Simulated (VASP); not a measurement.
# SrN2O6 (Pa-3) in VASP: electric field gradients with LDA

Aim: the electric field gradients of SrN2O6 with LDA.

Program: VASP 6.6.1. These are calculated values, not measurements. Logs are shortened: lines on timing, memory, paths and dates and some standing lists are left out, and cuts for length are marked.

**1. The cell of the first run**

It takes space group Pa-3 (No. 205, cubic). Conventional cell: a = 7.557 Å, b = 7.557 Å, c = 7.557 Å, α = 90.00°, β = 90.00°, γ = 90.00°. Sr (site symmetry -3) has 12 O at 2.65 to 2.73 Å and 6 N at 3.09 Å within 3.5 Å. O (site symmetry 1) has 1 N at 1.24 Å within 1.7 Å. N (site symmetry 3) has 3 O at 1.24 Å within 1.7 Å.

**2. Electric field gradients, LDA**

Input file INCAR:

```
PREC = Accurate ; ENCUT = 520
EDIFF = 1E-8 ; ISMEAR = 0
SIGMA = 0.01 ; LREAL = Auto
LASPH = True ; NELM = 100
ALGO = Normal ; ISIF = 2
LWAVE = False ; LCHARG = False
LEFG = True ; NBANDS = 136
```

Input file KPOINTS:

```
Automatic mesh
0
Gamma
  3 3 3
```

Input file POSCAR:

```
SrN2O6
1.0
    7.5565581713      0.0000000000      0.0000000000
    0.0000000000      7.5565581713      0.0000000000
    0.0000000000      0.0000000000      7.5565581713
Sr O N
4 24 8
Direct
    0.0000000000      0.5000000000      0.5000000000
    0.5000000000      0.5000000000      0.0000000000
    0.5000000000      0.0000000000      0.5000000000
    0.0000000000      0.0000000000      0.0000000000
    0.2238485283      0.9737938222      0.2681544289
    0.7761514717      0.4737938222      0.2318455711
    0.2761514717      0.0262061778      0.7681544289
    0.7238485283      0.5262061778      0.7318455711
    0.9737938222      0.2681544289      0.2238485283
    0.4737938222      0.2318455711      0.7761514717
    0.0262061778      0.7681544289      0.2761514717
    0.5262061778      0.7318455711      0.7238485283
    0.2681544289      0.2238485283      0.9737938222
    0.2318455711      0.7761514717      0.4737938222
    0.7681544289      0.2761514717      0.0262061778
    0.7318455711      0.7238485283      0.5262061778
    0.7761514717      0.0262061778      0.7318455711
    0.2238485283      0.5262061778      0.7681544289
    0.7238485283      0.9737938222      0.2318455711
    0.2761514717      0.4737938222      0.2681544289
    0.0262061778      0.7318455711      0.7761514717
    0.5262061778      0.7681544289      0.2238485283
    0.9737938222      0.2318455711      0.7238485283
    0.4737938222      0.2681544289      0.2761514717
    0.7318455711      0.7761514717      0.0262061778
    0.7681544289      0.2238485283      0.5262061778
    0.2318455711      0.7238485283      0.9737938222
    0.2681544289      0.2761514717      0.4737938222
    0.3394693119      0.1605306881      0.8394693119
    0.1605306881      0.8394693119      0.3394693119
    0.8394693119      0.3394693119      0.1605306881
    0.6605306881      0.6605306881      0.6605306881
    0.6605306881      0.8394693119      0.1605306881
    0.8394693119      0.1605306881      0.6605306881
    0.1605306881      0.6605306881      0.8394693119
    0.3394693119      0.3394693119      0.3394693119
```

Potentials or basis: VASP PAW LDA potentials, release 64 (Sr_sv, O, N).

Run with:

```sh
> cat potpaw_LDA.64/Sr_sv/POTCAR potpaw_LDA.64/O/POTCAR potpaw_LDA.64/N/POTCAR > POTCAR
> mpirun -np 1 vasp_std > vasp.out
```

OUTCAR:

```text
PREC = Accurate
   ENCUT = 520
   EDIFF = 1E-8
   ISMEAR = 0
   LREAL = Auto
   LASPH = True
   NELM = 100
   ISIF = 2

 ion  position               nearest neighbor table
   1  0.000  0.500  0.500-   6 2.65  11 2.65  16 2.65  18 2.65  23 2.65  28 2.65   8 2.73  20 2.73
                            21 2.73  14 2.73  26 2.73   9 2.73  30 3.09  31 3.09  32 3.09  34 3.09
   2  0.500  0.500  0.000-   8 2.65  10 2.65  15 2.65  20 2.65  22 2.65  27 2.65  18 2.73  12 2.73
                            13 2.73  24 2.73  25 2.73   6 2.73  29 3.09  31 3.09  32 3.09  33 3.09
   3  0.500  0.000  0.500-   7 2.65  12 2.65  14 2.65  19 2.65  24 2.65  26 2.65  17 2.73   5 2.73
                            22 2.73  10 2.73  16 2.73  28 2.73  29 3.09  30 3.09  32 3.09  33 3.09
   4  0.000  0.000  0.000-   5 2.65   9 2.65  13 2.65  17 2.65  21 2.65  25 2.65  11 2.73  19 2.73
                             7 2.73  23 2.73  15 2.73  27 2.73  29 3.09  30 3.09  31 3.09  33 3.09
   5  0.224  0.974  0.268-  30 1.24   4 2.65   3 2.73
   6  0.776  0.474  0.232-  31 1.24   1 2.65   2 2.73
   7  0.276  0.026  0.768-  29 1.24   3 2.65   4 2.73
   8  0.724  0.526  0.732-  32 1.24   2 2.65   1 2.73
   9  0.974  0.268  0.224-  31 1.24   4 2.65   1 2.73
  10  0.474  0.232  0.776-  29 1.24   2 2.65   3 2.73
[... 16 lines left out ...]
  27  0.232  0.724  0.974-  35 1.24   2 2.65   4 2.73
  28  0.268  0.276  0.474-  36 1.24   1 2.65   3 2.73
  29  0.339  0.161  0.839-   7 1.24  10 1.24  13 1.24   2 3.09   3 3.09   4 3.09
  30  0.161  0.839  0.339-   5 1.24  11 1.24  14 1.24   1 3.09   3 3.09   4 3.09
  31  0.839  0.339  0.161-   6 1.24   9 1.24  15 1.24   1 3.09   2 3.09   4 3.09
  32  0.661  0.661  0.661-   8 1.24  12 1.24  16 1.24   1 3.09   2 3.09   3 3.09
  33  0.661  0.839  0.161-  19 1.24  22 1.24  25 1.24   2 3.09   3 3.09   4 3.09
  34  0.839  0.161  0.661-  17 1.24  23 1.24  26 1.24   1 3.09   3 3.09   4 3.09
  35  0.161  0.661  0.839-  18 1.24  21 1.24  27 1.24   1 3.09   2 3.09   4 3.09
  36  0.339  0.339  0.339-  20 1.24  24 1.24  28 1.24   1 3.09   2 3.09   3 3.09

  LATTYP: Found a simple cubic cell.
 ALAT       =     7.5565581713

  Lattice vectors:

 A1 = (   7.5565581713,   0.0000000000,   0.0000000000)
 A2 = (   0.0000000000,   7.5565581713,   0.0000000000)
 A3 = (   0.0000000000,   0.0000000000,   7.5565581713)

Analysis of symmetry for initial positions (statically):
=====================================================================
 Subroutine PRICEL returns:
 Original cell was already a primitive cell.

 Routine SETGRP: Setting up the symmetry group for a
 simple cubic supercell.

 Subroutine GETGRP returns: Found 24 space group operations
 (whereof  6 operations were pure point group operations)
 out of a pool of 48 trial point group operations.

The static configuration has the point symmetry S_6 .
 The point group associated with its full space group is T_h .

Analysis of symmetry for dynamics (positions and initial velocities):
=====================================================================
 Subroutine PRICEL returns:
 Original cell was already a primitive cell.

 Routine SETGRP: Setting up the symmetry group for a
 simple cubic supercell.

 Subroutine GETGRP returns: Found 24 space group operations
 (whereof  6 operations were pure point group operations)
 out of a pool of 48 trial point group operations.

The dynamic configuration has the point symmetry S_6 .
 The point group associated with its full space group is T_h .

 Subroutine INISYM returns: Found 24 space group operations
 (whereof  6 operations are pure point group operations),
 and found     1 'primitive' translations

----------------------------------------------------------------------------------------

                                     Primitive cell

  volume of cell :     431.4913

  direct lattice vectors                    reciprocal lattice vectors
     7.556558171  0.000000000  0.000000000     0.132335380  0.000000000  0.000000000
     0.000000000  7.556558171  0.000000000     0.000000000  0.132335380  0.000000000
     0.000000000  0.000000000  7.556558171     0.000000000  0.000000000  0.132335380

  length of vectors
     7.556558171  7.556558171  7.556558171     0.132335380  0.132335380  0.132335380

  position of ions in fractional coordinates (direct lattice)
     0.000000000  0.500000000  0.500000000
     0.500000000  0.500000000  0.000000000
     0.500000000  0.000000000  0.500000000
     0.000000000  0.000000000  0.000000000
     0.223848528  0.973793822  0.268154429
     0.776151472  0.473793822  0.231845571
[... 123 lines left out ...]
   NSW    =      0    number of steps for IOM
   IBRION =     -1    ionic relax: 0-MD 1-quasi-New 2-CG
   NFREE  =      0    steps in history (QN), initial steepest desc. (CG)
   ISIF   =      2    stress and relaxation
   ISYM   =      2    0-nonsym 1-usesym 2-fastsym
   POTIM  = 0.5000    time-step for ionic-motion
   TEBEG  =    0.0;   TEEND  =   0.0 temperature during run
   PSTRESS=    0.0 pullay stress
   NELECT =     224.0000    total number of electrons
   NUPDOWN=      -1.0000    fix difference up-down
   EMIN   =  10.00;   EMAX   =-10.00  energy-range for DOS
   EFERMI =   0.00;   METHOD = LEGACY
   ISMEAR =     0;   SIGMA  =   0.01  broadening in eV -4-tet -1-fermi 0-gaus
   EFERMI_NEDOS =   21; number of points for ismear=-14 and -15
   IALGO  =     38    algorithm
   IMIX   =      4    mixing-type and parameters
     AMIX     =   0.40;   BMIX     =  1.00
     AMIX_MAG =   1.60;   BMIX_MAG =  1.00
  volume/ion in A,a.u.               =      11.99        80.88
  Fermi-wavevector in a.u.,A,eV,Ry     =   1.315730  2.486369 23.553667  1.731146
  Thomas-Fermi vector in A             =   2.445892
   LORBIT       =      0    0 simple, 1 ext, 2 COOP (PROOUT), +10 PAW based schemes
   GGA     = CA    functional components
   LHFCALC =     F    Hartree Fock is set to
   AEXX    =    0.0000 exact exchange contribution
   IVDW    =     0    specifies the selected vdW correction
   LEPSILON=     F    determine dielectric tensor
   LRPA    =     F    only Hartree local field effects (RPA)
 non-spin polarized calculation
 Gauss-broadening in eV      SIGMA  =   0.01
  energy-cutoff  :      520.00
  volume of cell :      431.49
 maximum number of plane-waves:     11633
   NGX = 29   NGY = 29   NGZ = 29

 number of electron     223.9999841 magnetization

 Free energy of the ion-electron system (eV)
  ---------------------------------------------------
  ext. energy  EPLUGINS =         0.00000000
  ---------------------------------------------------
  free energy    TOTEN  =      -258.07613163 eV

  energy without entropy =     -258.07613163  energy(sigma->0) =     -258.07613163

 E-fermi :   0.0823     XC(G=0): -10.1605

 val. band max:        0.0326083048   @ k =   0.0000   0.0000   0.0000
 cond. band min:       3.8775270203   @ k =   0.0000   0.0000   0.0000
 fundamental gap:      3.8449187154
 Fermi energy:         0.0822783501

 k-point     1 :       0.0000    0.0000    0.0000
  band No.  band energies     occupation
      1     -31.4703      2.00000
      2     -31.4595      2.00000
      3     -31.4595      2.00000
      4     -31.4595      2.00000
      5     -25.7211      2.00000
      6     -25.6933      2.00000
[... 497 lines left out ...]
    123       8.1472      0.00000
    124       8.1472      0.00000
 [bands above 124 left out]

------------------------ aborting loop because EDIFF is reached ----------------------------------------

  FORCE on cell =-STRESS in cart. coord.  units (eV):
  Direction    XX          YY          ZZ          XY          YZ          ZX
  --------------------------------------------------------------------------------------
  -------------------------------------------------------------------------------------
  Total        6.7173613      6.7173613      6.7173613     -0.0000000     -0.0000000      0.0000000
  in kB       24.9423402     24.9423402     24.9423402     -0.0000000     -0.0000000      0.0000000
  external PRESSURE =      24.9423402 kB  Pullay stress =       0.0000000 kB

 VOLUME and BASIS-vectors are now :
 -----------------------------------------------------------------------------
  energy-cutoff  :      520.00
  volume of cell :      431.49
      direct lattice vectors                 reciprocal lattice vectors
     7.556558171  0.000000000  0.000000000     0.132335380  0.000000000  0.000000000
     0.000000000  7.556558171  0.000000000     0.000000000  0.132335380  0.000000000
     0.000000000  0.000000000  7.556558171     0.000000000  0.000000000  0.132335380

 POSITION                                       TOTAL-FORCE (eV/Angst)
 -----------------------------------------------------------------------------------
      0.00000      3.77828      3.77828        -0.000000      0.000000     -0.000000
      3.77828      3.77828      0.00000        -0.000000      0.000000     -0.000000
      3.77828      0.00000      3.77828        -0.000000      0.000000     -0.000000
      0.00000      0.00000      0.00000        -0.000000      0.000000     -0.000000
      1.69152      7.35853      2.02632         0.266585      0.556998     -0.292212
      5.86503      3.58025      1.75195        -0.266585      0.556998      0.292212
[... 28 lines left out ...]
      1.21306      4.99134      6.34350         0.000809      0.000809     -0.000809
      2.56522      2.56522      2.56522        -0.000809     -0.000809     -0.000809
 -----------------------------------------------------------------------------------
    total drift:                               -0.000000     -0.000000     -0.000000

  FREE ENERGIE OF THE ION-ELECTRON SYSTEM (eV)
  ---------------------------------------------------
  free  energy   TOTEN  =      -258.0761316313 eV

  energy  without entropy=     -258.0761316313  energy(sigma->0) =     -258.07613163

 Electric field gradients (V/A^2)
---------------------------------------------------------------------
 ion       V_xx      V_yy      V_zz      V_xy      V_xz      V_yz
---------------------------------------------------------------------
   1       0.000    -0.000    -0.000    10.976   -10.976    10.976
   2       0.000    -0.000    -0.000    10.976    10.976   -10.976
   3       0.000    -0.000    -0.000   -10.976    10.976    10.976
   4       0.000    -0.000    -0.000   -10.976   -10.976   -10.976
   5     -68.483   121.171   -52.688    67.309  -109.407   -82.314
   6     -68.483   121.171   -52.688   -67.309  -109.407    82.314
[... 28 lines left out ...]
  35       0.000    -0.000     0.000    -2.477     2.477     2.477
  36       0.000     0.000     0.000    -2.477    -2.477    -2.477
---------------------------------------------------------------------

 Electric field gradients after diagonalization (V/A^2)
 (convention: |V_zz| > |V_xx| > |V_yy|)
----------------------------------------------------------------------
 ion       V_xx      V_yy      V_zz     asymmetry (V_yy - V_xx)/ V_zz
----------------------------------------------------------------------
   1      10.976    10.976   -21.952       0.000
   2      10.976    10.976   -21.952       0.000
   3      10.976    10.976   -21.952       0.000
   4      10.976    10.976   -21.952       0.000
   5    -170.469   -26.816   197.285       0.728
   6    -170.469   -26.816   197.285       0.728
[... 28 lines left out ...]
  35       2.477     2.477    -4.953       0.000
  36       2.477     2.477    -4.953       0.000
----------------------------------------------------------------------

           NMR quadrupolar parameters

 Cq : quadrupolar parameter    Cq=e*Q*V_zz/h
 eta: asymmetry parameters     (V_yy - V_xx)/ V_zz
 Q  : nuclear electric quadrupole moment in mb (millibarn)
----------------------------------------------------------------------
 ion       Cq(MHz)       eta       Q (mb)
----------------------------------------------------------------------
   1      -0.053       0.000       1.000
   2      -0.053       0.000       1.000
   3      -0.053       0.000       1.000
   4      -0.053       0.000       1.000
   5       0.477       0.728       1.000
   6       0.477       0.728       1.000
[... 28 lines left out ...]
  35      -0.012       0.000       1.000
  36      -0.012       0.000       1.000
----------------------------------------------------------------------
```

Wall time 5.7 min (1 thread of AMD EPYC 7R13 (Zen 3), shared host); peak memory 0.4 GiB.

Results:

| Quantity | Value |
| --- | --- |
| Free energy | -258.0761 eV |
| Pressure | 2.5 GPa |
| Largest force | 0.683 eV/Å |
| Band gap on the k mesh | 3.84 eV |
| Largest electric field gradient by atom | Sr -22.0; O +197.3; N -5.0 V/Å² |

Forces on the atoms (eV/Å):
```
Sr   0.000  0.000  0.000
Sr   0.000  0.000  0.000
Sr   0.000  0.000  0.000
Sr   0.000  0.000  0.000
O    0.267  0.557 -0.292
O   -0.267  0.557  0.292
O   -0.267 -0.557 -0.292
O    0.267 -0.557  0.292
O    0.557 -0.292  0.267
O    0.557  0.292 -0.267
O   -0.557 -0.292 -0.267
O   -0.557  0.292  0.267
O   -0.292  0.267  0.557
O    0.292 -0.267  0.557
O   -0.292 -0.267 -0.557
O    0.292  0.267 -0.557
O   -0.267 -0.557  0.292
O    0.267 -0.557 -0.292
O    0.267  0.557  0.292
O   -0.267  0.557 -0.292
O   -0.557  0.292 -0.267
O   -0.557 -0.292  0.267
O    0.557  0.292  0.267
O    0.557 -0.292 -0.267
O    0.292 -0.267 -0.557
O   -0.292  0.267 -0.557
O    0.292  0.267  0.557
O   -0.292 -0.267  0.557
N   -0.001  0.001 -0.001
N    0.001 -0.001 -0.001
N   -0.001 -0.001  0.001
N    0.001  0.001  0.001
N    0.001 -0.001  0.001
N   -0.001  0.001  0.001
N    0.001  0.001 -0.001
N   -0.001 -0.001 -0.001
```

Electric field gradients, principal values (V/Å²):
```
atom    least    middle  greatest (by size)
1 Sr   10.976    10.976             -21.952
2 Sr   10.976    10.976             -21.952
3 Sr   10.976    10.976             -21.952
4 Sr   10.976    10.976             -21.952
 5 O  -26.816  -170.469             197.285
 6 O  -26.816  -170.469             197.285
 7 O  -26.816  -170.469             197.285
 8 O  -26.816  -170.469             197.285
 9 O  -26.816  -170.469             197.285
10 O  -26.816  -170.469             197.285
11 O  -26.816  -170.469             197.285
12 O  -26.816  -170.469             197.285
13 O  -26.816  -170.469             197.285
14 O  -26.816  -170.469             197.285
15 O  -26.816  -170.469             197.285
16 O  -26.816  -170.469             197.285
17 O  -26.816  -170.469             197.285
18 O  -26.816  -170.469             197.285
19 O  -26.816  -170.469             197.285
20 O  -26.816  -170.469             197.285
21 O  -26.816  -170.469             197.285
22 O  -26.816  -170.469             197.285
23 O  -26.816  -170.469             197.285
24 O  -26.816  -170.469             197.285
25 O  -26.816  -170.469             197.285
26 O  -26.816  -170.469             197.285
27 O  -26.816  -170.469             197.285
28 O  -26.816  -170.469             197.285
29 N    2.477     2.477              -4.953
30 N    2.477     2.477              -4.953
31 N    2.477     2.477              -4.953
32 N    2.477     2.477              -4.953
33 N    2.477     2.477              -4.953
34 N    2.477     2.477              -4.953
35 N    2.477     2.477              -4.953
36 N    2.477     2.477              -4.953
```

Caveat: the standard files for N, O and F lose accuracy on very short bonds; without QUAD_EFG the Cq values of the log hold for a quadrupole moment of 1 mb, not for the nuclei; an odd mesh through Γ misses points on the zone boundary, where band edges can lie.
